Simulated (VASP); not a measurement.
# Li7Ge4O12 (a cell with a defect) in VASP: a series of runs

Runs on Li7Ge4O12 (a cell with a defect). Level: PBE. Tasks: single point.

All numbers are computed with VASP 6.6.1; they aren't measurements. Logs are shortened: lines on timing, memory, paths and dates and some standing lists are left out, and cuts for length are marked.

## (1) The crystal as given

The cell holds a defect, 23 atoms: a = 10.854 Å, b = 5.487 Å, c = 4.795 Å, α = 90.00°, β = 90.00°, γ = 119.64°.

## (2) Single point, PBE

INCAR reads:

```
  ALGO = Normal
  EDIFF = 1E-6
  ENCUT = 520
  GGA = PE
  ISIF = 2
  ISMEAR = 1
  LASPH = T
  LCHARG = F
  LREAL = Auto
  LWAVE = F
  NBANDS = 92
  NELM = 100
  PREC = Accurate
  SIGMA = 0.15
```

KPOINTS reads:

```
k-points
0
Gamma
  2 3 3
```

POSCAR reads:

```
Li7Ge4O12
1.0
    0.0000000000     10.8541320000      0.0000000000
    4.7696000000     -2.7135330000      0.0000000000
    0.0000000000      0.0000000000     -4.7953440000
Ge O Li
4 12 7
Direct
    0.0887332007     -0.0120010064      0.4918948463
    0.4148440901      0.0250918316      0.0012203504
    0.5937457188      0.0085355166      0.4975276018
    0.9024143445     -0.0211177038     -0.0026454828
    0.0663521460      0.0078922761      0.1207185553
    0.4355784895      0.0173786062      0.6233907307
    0.2307423171      0.3054061137      0.5981914958
    0.2733321148      0.7144106424      0.1124951620
    0.0892186751      0.6818064408      0.5769314986
    0.4181665329      0.3292710081      0.1009487536
    0.5740567795      0.0150184502      0.1194179187
    0.9260716374     -0.0222968383      0.6203373522
    0.7444635524      0.3147681147      0.5911275604
    0.7523043849      0.6729172258      0.0932248031
    0.5818593374      0.6943387286      0.5926050352
    0.9070521641      0.2867796042      0.0954605134
    0.2002165981      0.3711686515      0.9683002930
    0.2520267842      0.6623733646      0.4955283709
    0.4117291558      0.3583975595      0.4978128785
    0.7621650561      0.3509797467      0.9890383255
    0.7384474488      0.6435407581      0.4921198563
    0.5788180494      0.6607155736      0.9917934980
    0.9233583908      0.3445481801      0.4913693366
```

Potentials or basis: VASP PAW PBE potentials, release 64 (Ge_d, O, Li_sv).

Launch:

```sh
cat potpaw_PBE.64/Ge_d/POTCAR potpaw_PBE.64/O/POTCAR potpaw_PBE.64/Li_sv/POTCAR > POTCAR
mpirun -np 1 vasp_std > vasp.out
```

OUTCAR:

```text
EDIFF = 1E-6
   ENCUT = 520
   GGA = PE
   ISIF = 2
   ISMEAR = 1
   LASPH = T
   LREAL = Auto
   NELM = 100
   PREC = Accurate

 ion  position               nearest neighbor table
   1  0.089  0.988  0.492-   9 1.73   7 1.74   5 1.81  12 1.84
   2  0.415  0.025  0.001-  10 1.72   8 1.72   6 1.83  11 1.85
   3  0.594  0.009  0.498-  15 1.73  13 1.73  11 1.83   6 1.84
   4  0.902  0.979  0.997-  14 1.73  16 1.73   5 1.81  12 1.83
   5  0.066  0.008  0.121-   4 1.81   1 1.81  17 1.94
   6  0.436  0.017  0.623-   2 1.83   3 1.84  18 2.07  19 2.10
   7  0.231  0.305  0.598-   1 1.74  17 1.87  19 1.90  18 1.92
   8  0.273  0.714  0.112-   2 1.72  17 1.78  18 1.86
   9  0.089  0.682  0.577-   1 1.73  18 1.86  23 1.88
  10  0.418  0.329  0.101-   2 1.72  22 1.87  19 1.91
  11  0.574  0.015  0.119-   3 1.83   2 1.85  20 2.06  22 2.06
  12  0.926  0.978  0.620-   4 1.83   1 1.84  21 2.05  23 2.12
  13  0.744  0.315  0.591-   3 1.73  21 1.90  20 1.92  23 1.93
  14  0.752  0.673  0.093-   4 1.73  20 1.89  22 1.91  21 1.92
  15  0.582  0.694  0.593-   3 1.73  19 1.91  21 1.91  22 1.92
  16  0.907  0.287  0.095-   4 1.73  20 1.85  23 1.92
  17  0.200  0.371  0.968-   8 1.78   7 1.87   5 1.94
  18  0.252  0.662  0.496-   8 1.86   9 1.86   7 1.92   6 2.07
  19  0.412  0.358  0.498-   7 1.90  15 1.91  10 1.91   6 2.10
  20  0.762  0.351  0.989-  16 1.85  14 1.89  13 1.92  11 2.06
  21  0.738  0.644  0.492-  13 1.90  15 1.91  14 1.92  12 2.05
  22  0.579  0.661  0.992-  10 1.87  14 1.91  15 1.92  11 2.06
  23  0.923  0.345  0.491-   9 1.88  16 1.92  13 1.93  12 2.12

  Warning from LATTYP: Monoclinic adjustment (A1->A3, A2->A1, A3->A2)!
  Warning from LATTYP: Got some problem with cell dimensions!
  Tried to take original basis but could not verify dimensions!
  LATTYP: Found a simple monoclinic cell.
 ALAT       =     5.4874716858
 B/A-ratio  =     0.8738712971
 C/A-ratio  =     1.7193634410
 COS(beta)  =    -0.0127341773

  Lattice vectors:

 A1 = (   4.7696000000,  -2.7135330000,   0.0000000000)
 A2 = (   0.0000000000,   0.0000000000,   4.7953440000)
 A3 = (  -4.7696000000,  -8.1405990000,   0.0000000000)

Analysis of symmetry for initial positions (statically):
=====================================================================
 Subroutine PRICEL returns:
 Original cell was already a primitive cell.

 Routine SETGRP: Setting up the symmetry group for a
 simple monoclinic supercell.

 Subroutine GETGRP returns: Found  1 space group operations
 (whereof  1 operations were pure point group operations)
 out of a pool of  4 trial point group operations.

The static configuration has the point symmetry C_1 .

Analysis of symmetry for dynamics (positions and initial velocities):
=====================================================================
 Subroutine PRICEL returns:
 Original cell was already a primitive cell.

 Routine SETGRP: Setting up the symmetry group for a
 simple monoclinic supercell.

 Subroutine GETGRP returns: Found  1 space group operations
 (whereof  1 operations were pure point group operations)
 out of a pool of  4 trial point group operations.

The dynamic configuration has the point symmetry C_1 .

 Subroutine INISYM returns: Found  1 space group operations
 (whereof  1 operations are pure point group operations),
 and found     1 'primitive' translations

----------------------------------------------------------------------------------------

                                     Primitive cell

  volume of cell :     248.2543

  direct lattice vectors                    reciprocal lattice vectors
     0.000000000 10.854132000  0.000000000     0.052415297  0.092130812  0.000000000
     4.769600000 -2.713533000  0.000000000     0.209661188  0.000000000  0.000000000
     0.000000000  0.000000000 -4.795344000     0.000000000  0.000000000 -0.208535613

  length of vectors
    10.854132000  5.487471686  4.795344000     0.105997405  0.209661188  0.208535613

  position of ions in fractional coordinates (direct lattice)
     0.088733201  0.987998994  0.491894846
     0.414844090  0.025091832  0.001220350
     0.593745719  0.008535517  0.497527602
     0.902414345  0.978882296  0.997354517
     0.066352146  0.007892276  0.120718555
     0.435578490  0.017378606  0.623390731
[... 15 lines left out ...]
     0.578818049  0.660715574  0.991793498
     0.923358391  0.344548180  0.491369337

  ion indices of the primitive-cell ions
   primitive index   ion index
                 1           1
                 2           2
                 3           3
                 4           4
                 5           5
                 6           6
[... 15 lines left out ...]
                22          22
                23          23

----------------------------------------------------------------------------------------

 KPOINTS: k-points

Automatic generation of k-mesh.
 Grid dimensions read from file:
 generate k-points for:    2    3    3

 Generating k-lattice:

  Cartesian coordinates                     Fractional coordinates (reciprocal lattice)
     0.026207648  0.046065406  0.000000000     0.500000000 -0.000000000  0.000000000
     0.069887063  0.000000000  0.000000000     0.000000000  0.333333333  0.000000000
     0.000000000  0.000000000 -0.069511871     0.000000000  0.000000000  0.333333333

  Length of vectors
     0.052998703  0.069887063  0.069511871

  Shift w.r.t. Gamma in fractional coordinates (k-lattice)
     0.000000000  0.000000000  0.000000000

 Subroutine IBZKPT returns following result:
 ===========================================

 Found     10 irreducible k-points:

 Following reciprocal coordinates:
            Coordinates               Weight
  0.000000  0.000000  0.000000      1.000000
  0.500000  0.000000  0.000000      1.000000
  0.000000  0.333333  0.000000      2.000000
  0.500000  0.333333  0.000000      2.000000
  0.000000  0.000000  0.333333      2.000000
  0.500000  0.000000  0.333333      2.000000
  0.000000  0.333333  0.333333      2.000000
  0.000000 -0.333333  0.333333      2.000000
  0.500000  0.333333  0.333333      2.000000
  0.500000 -0.333333  0.333333      2.000000
   k-points           NKPTS =     10   k-points in BZ     NKDIM =     10   number of bands    NBANDS=     92
   number of dos      NEDOS =    301   number of ions     NIONS =     23
   total plane-waves  NPLWV = 127008
   dimension x,y,z NGX =    84 NGY =   42 NGZ =   36
   dimension x,y,z NGXF=   168 NGYF=   84 NGZF=   72
   ions per type =               4  12   7
   NGX,Y,Z   is equivalent  to a cutoff of  12.87, 12.72, 12.48 a.u.
   NGXF,Y,Z  is equivalent  to a cutoff of  25.73, 25.45, 24.96 a.u.
 SYSTEM =  unknown system
   PREC   = accura    normal or accurate (medium, high low for compatibility)
   ISTART =      0    job   : 0-new  1-cont  2-samecut
   ICHARG =      2    charge: 1-file 2-atom 10-const
   ISPIN  =      1    spin polarized calculation?
   LNONCOLLINEAR =      F non collinear calculations
   LSORBIT =      F    spin-orbit coupling
   LASPH  =      T    aspherical Exc in radial PAW
   ENCUT  =  520.0 eV  38.22 Ry    6.18 a.u.  20.18 10.20  8.92*2*pi/ulx,y,z
   NELM   =    100;   NELMIN=  2; NELMDL= -5     # of ELM steps
   EDIFF  = 0.1E-05   stopping-criterion for ELM
   LREAL  =      T    real-space projection
   EDIFFG = 0.1E-04   stopping-criterion for IOM
   NSW    =      0    number of steps for IOM
   IBRION =     -1    ionic relax: 0-MD 1-quasi-New 2-CG
   NFREE  =      0    steps in history (QN), initial steepest desc. (CG)
   ISIF   =      2    stress and relaxation
   ISYM   =      2    0-nonsym 1-usesym 2-fastsym
   POTIM  = 0.5000    time-step for ionic-motion
   TEBEG  =    0.0;   TEEND  =   0.0 temperature during run
   PSTRESS=    0.0 pullay stress
   NELECT =     149.0000    total number of electrons
   NUPDOWN=      -1.0000    fix difference up-down
   EMIN   =  10.00;   EMAX   =-10.00  energy-range for DOS
   EFERMI =   0.00;   METHOD = LEGACY
   ISMEAR =     1;   SIGMA  =   0.15  broadening in eV -4-tet -1-fermi 0-gaus
   EFERMI_NEDOS =   21; number of points for ismear=-14 and -15
   IALGO  =     38    algorithm
   IMIX   =      4    mixing-type and parameters
     AMIX     =   0.40;   BMIX     =  1.00
     AMIX_MAG =   1.60;   BMIX_MAG =  1.00
  volume/ion in A,a.u.               =      10.79        72.84
  Fermi-wavevector in a.u.,A,eV,Ry     =   1.380929  2.609577 25.945828  1.906965
  Thomas-Fermi vector in A             =   2.505760
   LORBIT       =      0    0 simple, 1 ext, 2 COOP (PROOUT), +10 PAW based schemes
   GGA     = PE    functional components
   LHFCALC =     F    Hartree Fock is set to
   AEXX    =    0.0000 exact exchange contribution
   IVDW    =     0    specifies the selected vdW correction
   LEPSILON=     F    determine dielectric tensor
   LRPA    =     F    only Hartree local field effects (RPA)
 non-spin polarized calculation
 Methfessel and Paxton  Order N= 1 SIGMA  =   0.15
  energy-cutoff  :      520.00
  volume of cell :      248.25
 maximum number of plane-waves:      6703
 NGX is ok and might be reduce to    84
   NGX = 41   NGY = 21   NGZ = 17

 number of electron     149.0000007 magnetization

 Free energy of the ion-electron system (eV)
  ---------------------------------------------------
  ext. energy  EPLUGINS =         0.00000000
  ---------------------------------------------------
  free energy    TOTEN  =      -132.53247271 eV

  energy without entropy =     -132.52387974  energy(sigma->0) =     -132.52960839

 E-fermi :   1.2731     XC(G=0):  -9.8878

 val. band max:        1.2625284159   @ k =   0.0000   0.3333   0.0000
 cond. band min:       1.2815067686   @ k =   0.5000   0.3333   0.0000
 fundamental gap:      0.0189783527
 Fermi energy:         1.2730964622

 k-point     1 :       0.0000    0.0000    0.0000
  band No.  band energies     occupation
      1     -40.7961      2.00000
      2     -40.6042      2.00000
      3     -40.5899      2.00000
      4     -40.5619      2.00000
      5     -40.5444      2.00000
      6     -40.5399      2.00000
[... 78 lines left out ...]
     85      10.4470      0.00000
     86      10.6521      0.00000

 k-point     2 :       0.5000    0.0000    0.0000
  band No.  band energies     occupation
      1     -40.7961      2.00000
      2     -40.6042      2.00000
      3     -40.5899      2.00000
      4     -40.5619      2.00000
      5     -40.5444      2.00000
      6     -40.5399      2.00000
[... 701 lines left out ...]
     85       9.9752      0.00000
     86      10.1232      0.00000

 k-point    10 :       0.5000   -0.3333    0.3333
  band No.  band energies     occupation
      1     -40.7956      2.00000
      2     -40.6032      2.00000
      3     -40.5893      2.00000
      4     -40.5618      2.00000
      5     -40.5454      2.00000
      6     -40.5405      2.00000
[... 78 lines left out ...]
     85       9.9797      0.00000
     86      10.1089      0.00000
 [bands above 86 left out]

------------------------ aborting loop because EDIFF is reached ----------------------------------------

  FORCE on cell =-STRESS in cart. coord.  units (eV):
  Direction    XX          YY          ZZ          XY          YZ          ZX
  --------------------------------------------------------------------------------------
  -------------------------------------------------------------------------------------
  Total        9.2483782      6.8696003      8.5984788      1.0403937     -0.4138723     -0.2919375
  in kB       59.6869437     44.3348486     55.4926394      6.7144658     -2.6710380     -1.8840986
  external PRESSURE =      53.1714772 kB  Pullay stress =       0.0000000 kB

 VOLUME and BASIS-vectors are now :
 -----------------------------------------------------------------------------
  energy-cutoff  :      520.00
  volume of cell :      248.25
      direct lattice vectors                 reciprocal lattice vectors
     0.000000000 10.854132000  0.000000000     0.052415297  0.092130812  0.000000000
     4.769600000 -2.713533000  0.000000000     0.209661188  0.000000000  0.000000000
     0.000000000  0.000000000 -4.795344000     0.000000000  0.000000000 -0.208535613

 POSITION                                       TOTAL-FORCE (eV/Angst)
 -----------------------------------------------------------------------------------
      4.71236     -1.71785     -2.35880        -0.002223      0.037986     -0.005845
      0.11968      4.43469     -0.00585        -0.028360     -0.091847     -0.020941
      0.04071      6.42143     -2.38582         0.024041      0.003313      0.008177
      4.66888      7.13870     -4.78266         0.064275     -0.041459     -0.001957
      0.03764      0.69878     -0.57889         0.026292     -0.031710      0.009139
      0.08289      4.68067     -2.98937        -0.001061     -0.012672      0.013079
[... 15 lines left out ...]
      3.15135      4.48969     -4.75599         0.022806     -0.006673     -0.006189
      1.64336      9.08731     -2.35629        -0.007859     -0.019257     -0.024298
 -----------------------------------------------------------------------------------
    total drift:                                0.005169     -0.008751     -0.009514

  FREE ENERGIE OF THE ION-ELECTRON SYSTEM (eV)
  ---------------------------------------------------
  free  energy   TOTEN  =      -132.5324727103 eV

  energy  without entropy=     -132.5238797403  energy(sigma->0) =     -132.52960839
```

Wall time 11 min (1 thread of Intel Xeon Platinum 8259CL at 2.50GHz (Skylake/Cascade Lake), shared host); peak memory 0.43 GiB.

Results:

- Free energy: -132.5325 eV
- Largest force: 0.625 eV/Å
- Band gap on the k mesh: none (metal or under the smearing width)

Forces in eV/Å, atoms in the order of the input:
```
Ge  -0.002  0.038 -0.006
Ge  -0.028 -0.092 -0.021
Ge   0.024  0.003  0.008
Ge   0.064 -0.041 -0.002
O    0.026 -0.032  0.009
O   -0.001 -0.013  0.013
O   -0.024  0.013  0.074
O    0.075 -0.018  0.028
O    0.031 -0.070  0.025
O   -0.024 -0.069  0.067
O    0.009 -0.028  0.004
O    0.026 -0.023  0.005
O   -0.028 -0.049 -0.005
O    0.039  0.001  0.015
O    0.026 -0.019  0.000
O   -0.054 -0.073 -0.037
Li  -0.190  0.581 -0.129
Li  -0.012 -0.041 -0.032
Li  -0.008  0.026  0.016
Li   0.009 -0.072  0.002
Li   0.029  0.004 -0.004
Li   0.023 -0.007 -0.006
Li  -0.008 -0.019 -0.024
```

Caveat: the k mesh is coarse (spacing up to 0.44 Å⁻¹), so the values aren't converged; the cutoff is under 1.25 times the usual one of these potentials, so pressure, stress and relaxed cells hold a basis-set (Pulay) error; an odd number of electrons without spin polarisation forces a metal; a magnetic or distorted state may lie lower.

[end of part 1 of 2]
